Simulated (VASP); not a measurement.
# ReS2 in VASP: further runs, part 3 of 3

VASP 6.6.1.

## (5) Relaxation of cell and atoms, PBE

This run uses another cell than the first one, of 65.44 Å³/atom, 1.004 times its volume.

The input, INCAR:

```
PREC = Accurate ; ENCUT = 600
EDIFF = 1E-7 ; ISMEAR = 0
SIGMA = 0.03 ; LREAL = F
LASPH = T ; NELM = 80
ALGO = Normal ; ISIF = 3
LWAVE = F ; LCHARG = F
GGA = PE ; IBRION = 2
NSW = 90 ; EDIFFG = -0.005
LATTICE_CONSTRAINTS = .TRUE. .TRUE. .FALSE. ; KPAR = 4
```

The input, KPOINTS:

```
regular mesh
0
Gamma
  6 6 1
```

The input, POSCAR:

```
ReS2                                    
1.0
    6.4098556360     -0.0037263015      0.0000000000
    3.1444078234      5.7036392637      0.0000000000
    0.0000000000      0.0000000000     21.4741522500
  S               Re            
     8     4
Direct
     0.8083375904624462    0.8664758626268694    0.4184287762294508
     0.2703472235222125    0.9110528779221897    0.4268420420906338
     0.3075794789944222    0.3733729772088173    0.4369485670463446
     0.7699864335608340    0.4034993246575547    0.4448705689546336
     0.1372450437220200    0.2113039454737399    0.5551447619293518
     0.5996478454403062    0.2414350776779472    0.5630680966451950
     0.6368877707547741    0.7037511736905085    0.5731760622343289
     0.0988978387604069    0.7483245926208519    0.5815882079842489
     0.5149312929193743    0.9951336478695623    0.4974169384754540
     0.9419139666731338    0.0212269181661518    0.4993692419872713
     0.9653210270456982    0.5935742429051332    0.5006470837750863
     0.3923002381443719    0.6196691191806756    0.5025989326480159
```

Potentials or basis: VASP PAW PBE potentials, release 64 (S, Re).

Command:

```console
cat potpaw_PBE.64/S/POTCAR potpaw_PBE.64/Re/POTCAR > POTCAR
mpirun -np 4 vasp_std > vasp.out
```

OUTCAR:

```text
PREC = Accurate
   ENCUT = 600
   EDIFF = 1E-7
   ISMEAR = 0
   LREAL = F
   LASPH = T
   NELM = 80
   ISIF = 3
   GGA = PE
   IBRION = 2
   NSW = 90
   EDIFFG = -0.005

 ion  position               nearest neighbor table
   1  0.808  0.866  0.418-  11 2.36   9 2.37  10 2.37
   2  0.270  0.911  0.427-  12 2.33   9 2.43  10 2.43
   3  0.308  0.373  0.437-  12 2.39  11 2.39   9 2.52
   4  0.770  0.403  0.445-  11 2.46  12 2.47  10 2.48
   5  0.137  0.211  0.555-  10 2.46   9 2.47  11 2.48
   6  0.600  0.241  0.563-   9 2.39  10 2.39  12 2.52
   7  0.637  0.704  0.573-   9 2.33  12 2.43  11 2.43
   8  0.099  0.748  0.582-  10 2.36  12 2.37  11 2.37
   9  0.515  0.995  0.497-   7 2.33   1 2.37   6 2.39   2 2.43   5 2.47   3 2.52  11 2.81  10 2.82
                            12 2.91
  10  0.942  0.021  0.499-   8 2.36   1 2.37   6 2.39   2 2.43   5 2.46   4 2.48  11 2.72  12 2.81
                             9 2.82
  11  0.965  0.594  0.501-   1 2.36   8 2.37   3 2.39   7 2.43   4 2.46   5 2.48  10 2.72   9 2.81
                            12 2.82
  12  0.392  0.620  0.503-   2 2.33   8 2.37   3 2.39   7 2.43   4 2.47   6 2.52  10 2.81  11 2.82
                             9 2.91

  LATTYP: Found a simple monoclinic cell.
 ALAT       =     6.4098567191
 B/A-ratio  =     3.3501766406
 C/A-ratio  =     1.0160869526
 COS(beta)  =    -0.4822823818

  Lattice vectors:

 A1 = (   6.4098556360,  -0.0037263015,   0.0000000000)
 A2 = (   0.0000000000,   0.0000000000,  21.4741522500)
 A3 = (  -3.1444078234,  -5.7036392637,   0.0000000000)

Analysis of symmetry for initial positions (statically):
=====================================================================
 Subroutine PRICEL returns:
 Original cell was already a primitive cell.

 Routine SETGRP: Setting up the symmetry group for a
 simple monoclinic supercell.

 Subroutine GETGRP returns: Found  2 space group operations
 (whereof  1 operations were pure point group operations)
 out of a pool of  4 trial point group operations.

The static configuration has the point symmetry C_1 .
 The point group associated with its full space group is S_2 .

Analysis of symmetry for dynamics (positions and initial velocities):
=====================================================================
 Subroutine PRICEL returns:
 Original cell was already a primitive cell.

 Routine SETGRP: Setting up the symmetry group for a
 simple monoclinic supercell.

 Subroutine GETGRP returns: Found  2 space group operations
 (whereof  1 operations were pure point group operations)
 out of a pool of  4 trial point group operations.

The dynamic configuration has the point symmetry C_1 .
 The point group associated with its full space group is S_2 .

 Subroutine INISYM returns: Found  2 space group operations
 (whereof  1 operations are pure point group operations),
 and found     1 'primitive' translations

----------------------------------------------------------------------------------------

                                     Primitive cell

  volume of cell :     785.3360

  direct lattice vectors                    reciprocal lattice vectors
     6.409855636 -0.003726302  0.000000000     0.155959770 -0.085980389  0.000000000
     3.144407823  5.703639264  0.000000000     0.000101892  0.175270483  0.000000000
     0.000000000  0.000000000 21.474152250     0.000000000  0.000000000  0.046567612

  length of vectors
     6.409856719  6.512971780 21.474152250     0.178090081  0.175270513  0.046567612

  position of ions in fractional coordinates (direct lattice)
     0.808337590  0.866475863  0.418428776
     0.270347224  0.911052878  0.426842042
     0.307579479  0.373372977  0.436948567
[... 48 lines left out ...]

 Found     20 irreducible k-points:

 Following reciprocal coordinates:
            Coordinates               Weight
  0.000000  0.000000  0.000000      1.000000
  0.166667 -0.000000  0.000000      2.000000
  0.333333 -0.000000  0.000000      2.000000
  0.500000 -0.000000  0.000000      1.000000
  0.000000  0.166667  0.000000      2.000000
  0.166667  0.166667  0.000000      2.000000
[... 12 lines left out ...]
  0.333333  0.500000  0.000000      2.000000
  0.500000  0.500000  0.000000      1.000000
   k-points           NKPTS =     20   k-points in BZ     NKDIM =     20   number of bands    NBANDS=     45
   number of dos      NEDOS =    301   number of ions     NIONS =     12
   total plane-waves  NPLWV = 524880
   dimension x,y,z NGX =    54 NGY =   54 NGZ =  180
   dimension x,y,z NGXF=   108 NGYF=  108 NGZF=  360
   ions per type =               8   4
   NGX,Y,Z   is equivalent  to a cutoff of  14.01, 13.78, 13.94 a.u.
   NGXF,Y,Z  is equivalent  to a cutoff of  28.01, 27.57, 27.87 a.u.
 SYSTEM =  unknown system
   PREC   = accura    normal or accurate (medium, high low for compatibility)
   ISTART =      0    job   : 0-new  1-cont  2-samecut
   ICHARG =      2    charge: 1-file 2-atom 10-const
   ISPIN  =      1    spin polarized calculation?
   LNONCOLLINEAR =      F non collinear calculations
   LSORBIT =      F    spin-orbit coupling
   LASPH  =      T    aspherical Exc in radial PAW
   ENCUT  =  600.0 eV  44.10 Ry    6.64 a.u.  12.80 13.01 42.89*2*pi/ulx,y,z
   NELM   =     80;   NELMIN=  2; NELMDL= -5     # of ELM steps
   EDIFF  = 0.1E-06   stopping-criterion for ELM
   LREAL  =      F    real-space projection
   EDIFFG = -.5E-02   stopping-criterion for IOM
   NSW    =     90    number of steps for IOM
   IBRION =      2    ionic relax: 0-MD 1-quasi-New 2-CG
   NFREE  =      1    steps in history (QN), initial steepest desc. (CG)
   ISIF   =      3    stress and relaxation
   ISYM   =      2    0-nonsym 1-usesym 2-fastsym
   POTIM  = 0.5000    time-step for ionic-motion
   TEBEG  =    0.0;   TEEND  =   0.0 temperature during run
   PSTRESS=    0.0 pullay stress
   NELECT =      76.0000    total number of electrons
   NUPDOWN=      -1.0000    fix difference up-down
   EMIN   =  10.00;   EMAX   =-10.00  energy-range for DOS
   EFERMI =   0.00;   METHOD = LEGACY
   ISMEAR =     0;   SIGMA  =   0.03  broadening in eV -4-tet -1-fermi 0-gaus
   EFERMI_NEDOS =   21; number of points for ismear=-14 and -15
   IALGO  =     38    algorithm
   IMIX   =      4    mixing-type and parameters
     AMIX     =   0.40;   BMIX     =  1.00
     AMIX_MAG =   1.60;   BMIX_MAG =  1.00
  volume/ion in A,a.u.               =      65.44       441.64
  Fermi-wavevector in a.u.,A,eV,Ry     =   0.751613  1.420342  7.686229  0.564922
  Thomas-Fermi vector in A             =   1.848634
   LORBIT       =      0    0 simple, 1 ext, 2 COOP (PROOUT), +10 PAW based schemes
   GGA     = PE    functional components
   LHFCALC =     F    Hartree Fock is set to
   AEXX    =    0.0000 exact exchange contribution
   IVDW    =     0    specifies the selected vdW correction
   LEPSILON=     F    determine dielectric tensor
   LRPA    =     F    only Hartree local field effects (RPA)
 conjugate gradient relaxation of ions
 non-spin polarized calculation
 Gauss-broadening in eV      SIGMA  =   0.03
  energy-cutoff  :      600.00
  volume of cell :      785.34
 maximum number of plane-waves:     26247
 NGX is ok and might be reduce to    54
   NGX = 25   NGY = 27   NGZ = 85

--------------------------------------- Ionic step        1  -------------------------------------------

 number of electron      76.0000001 magnetization

 Free energy of the ion-electron system (eV)
  ---------------------------------------------------
  ext. energy  EPLUGINS =         0.00000000
  ---------------------------------------------------
  free energy    TOTEN  =       -89.48994492 eV

  energy without entropy =      -89.48994492  energy(sigma->0) =      -89.48994492

------------------------ aborting loop because EDIFF is reached ----------------------------------------

  FORCE on cell =-STRESS in cart. coord.  units (eV):
  Direction    XX          YY          ZZ          XY          YZ          ZX
  --------------------------------------------------------------------------------------
  -------------------------------------------------------------------------------------
  Total       -0.0012211      0.0363675     -0.0352056      0.0179299      0.0028611     -0.0061117
  in kB       -0.0024911      0.0741939     -0.0718235      0.0365792      0.0058370     -0.0124685
  external PRESSURE =      -0.0000402 kB  Pullay stress =       0.0000000 kB
[... 125 lines left out ...]
--------------------------------------- Ionic step        4  -------------------------------------------

 number of electron      76.0000001 magnetization

 Free energy of the ion-electron system (eV)
  ---------------------------------------------------
  ext. energy  EPLUGINS =         0.00000000
  ---------------------------------------------------
  free energy    TOTEN  =       -89.48996266 eV

  energy without entropy =      -89.48996266  energy(sigma->0) =      -89.48996266

 E-fermi :  -2.5831     XC(G=0):  -3.4415

 val. band max:       -2.7201197797   @ k =   0.0000   0.0000   0.0000
 cond. band min:      -1.2903779326   @ k =   0.0000   0.0000   0.0000
 fundamental gap:      1.4297418471
 Fermi energy:        -2.5831313768

 k-point     1 :       0.0000    0.0000    0.0000
  band No.  band energies     occupation
      1     -17.3667      2.00000
      2     -16.0165      2.00000
      3     -15.6361      2.00000
      4     -15.5502      2.00000
      5     -15.1363      2.00000
      6     -15.0531      2.00000
[... 988 lines left out ...]
  FREE ENERGIE OF THE ION-ELECTRON SYSTEM (eV)
  ---------------------------------------------------
  free  energy   TOTEN  =       -89.4899626563 eV

  energy  without entropy=      -89.4899626563  energy(sigma->0) =      -89.48996266

 reached required accuracy - stopping structural energy minimisation
```

It took 19 min on 4 MPI ranks of AMD EPYC 9R45 (Zen 5), shared host; peak memory 1.6 GiB.

Results:

```yaml
Free_energy: -89.4900 eV
Energy_gained_by_relaxing: 0.0 meV/atom
Ionic_steps: 4
Largest_force_after_relaxing: 0.004 eV/Å
Band_gap_on_the_k_mesh: 1.43 eV, direct
```

Forces in eV/Å, atoms in the order of the input:
```
S    0.000 -0.004 -0.002
S    0.001 -0.002 -0.002
S    0.000  0.001  0.001
S    0.001  0.001  0.002
S   -0.001 -0.001 -0.002
S    0.000 -0.001 -0.001
S   -0.001  0.002  0.002
S    0.000  0.004  0.002
Re  -0.001  0.000  0.002
Re   0.001 -0.001  0.001
Re  -0.001  0.001 -0.001
Re   0.001  0.000 -0.002
```

Final structure:
```cif
data_structure
_symmetry_space_group_name_H-M 'P 1'
_symmetry_Int_Tables_number 1
_cell_length_a 6.4096
_cell_length_b 6.5136
_cell_length_c 21.4742
_cell_angle_alpha 90.000
_cell_angle_beta 90.000
_cell_angle_gamma 61.161
_cell_volume 785.34
loop_
_atom_site_label
_atom_site_type_symbol
_atom_site_fract_x
_atom_site_fract_y
_atom_site_fract_z
_atom_site_occupancy
S1 S 0.80834 0.86644 0.41841 1
S2 S 0.27040 0.91104 0.42684 1
S3 S 0.30755 0.37338 0.43696 1
S4 S 0.77005 0.40347 0.44489 1
S5 S 0.13719 0.21133 0.55512 1
S6 S 0.59968 0.24143 0.56305 1
S7 S 0.63683 0.70376 0.57317 1
S8 S 0.09890 0.74836 0.58161 1
Re1 Re 0.51495 0.99514 0.49740 1
Re2 Re 0.94191 0.02124 0.49935 1
Re3 Re 0.96533 0.59357 0.50066 1
Re4 Re 0.39228 0.61967 0.50261 1
```

Levels at points of the mesh, in eV from the valence-band top:
```
           k point  band 35  band 36  band 37  band 38  band 39  band 40  band 41  band 42
(0.00, 0.00, 0.00)    -0.42    -0.41    -0.31     0.00     1.43     2.03     2.11     2.20
(0.50, 0.00, 0.00)    -0.67    -0.64    -0.40    -0.31     1.71     2.02     2.07     2.23
(0.00, 0.50, 0.00)    -0.83    -0.50    -0.30    -0.10     1.79     1.93     2.00     2.14
(0.50, 0.50, 0.00)    -0.51    -0.51    -0.46    -0.33     1.71     1.91     2.01     2.07
```

Caveat: spin-orbit coupling is left out, which moves the levels of the heavy elements; without dispersion, layers of such crystals drift apart on relaxing, which shifts levels and gaps; volumes and pressures include the vacuum. Expect the measured gap to be larger: semilocal functionals such as PBE lack the derivative discontinuity.
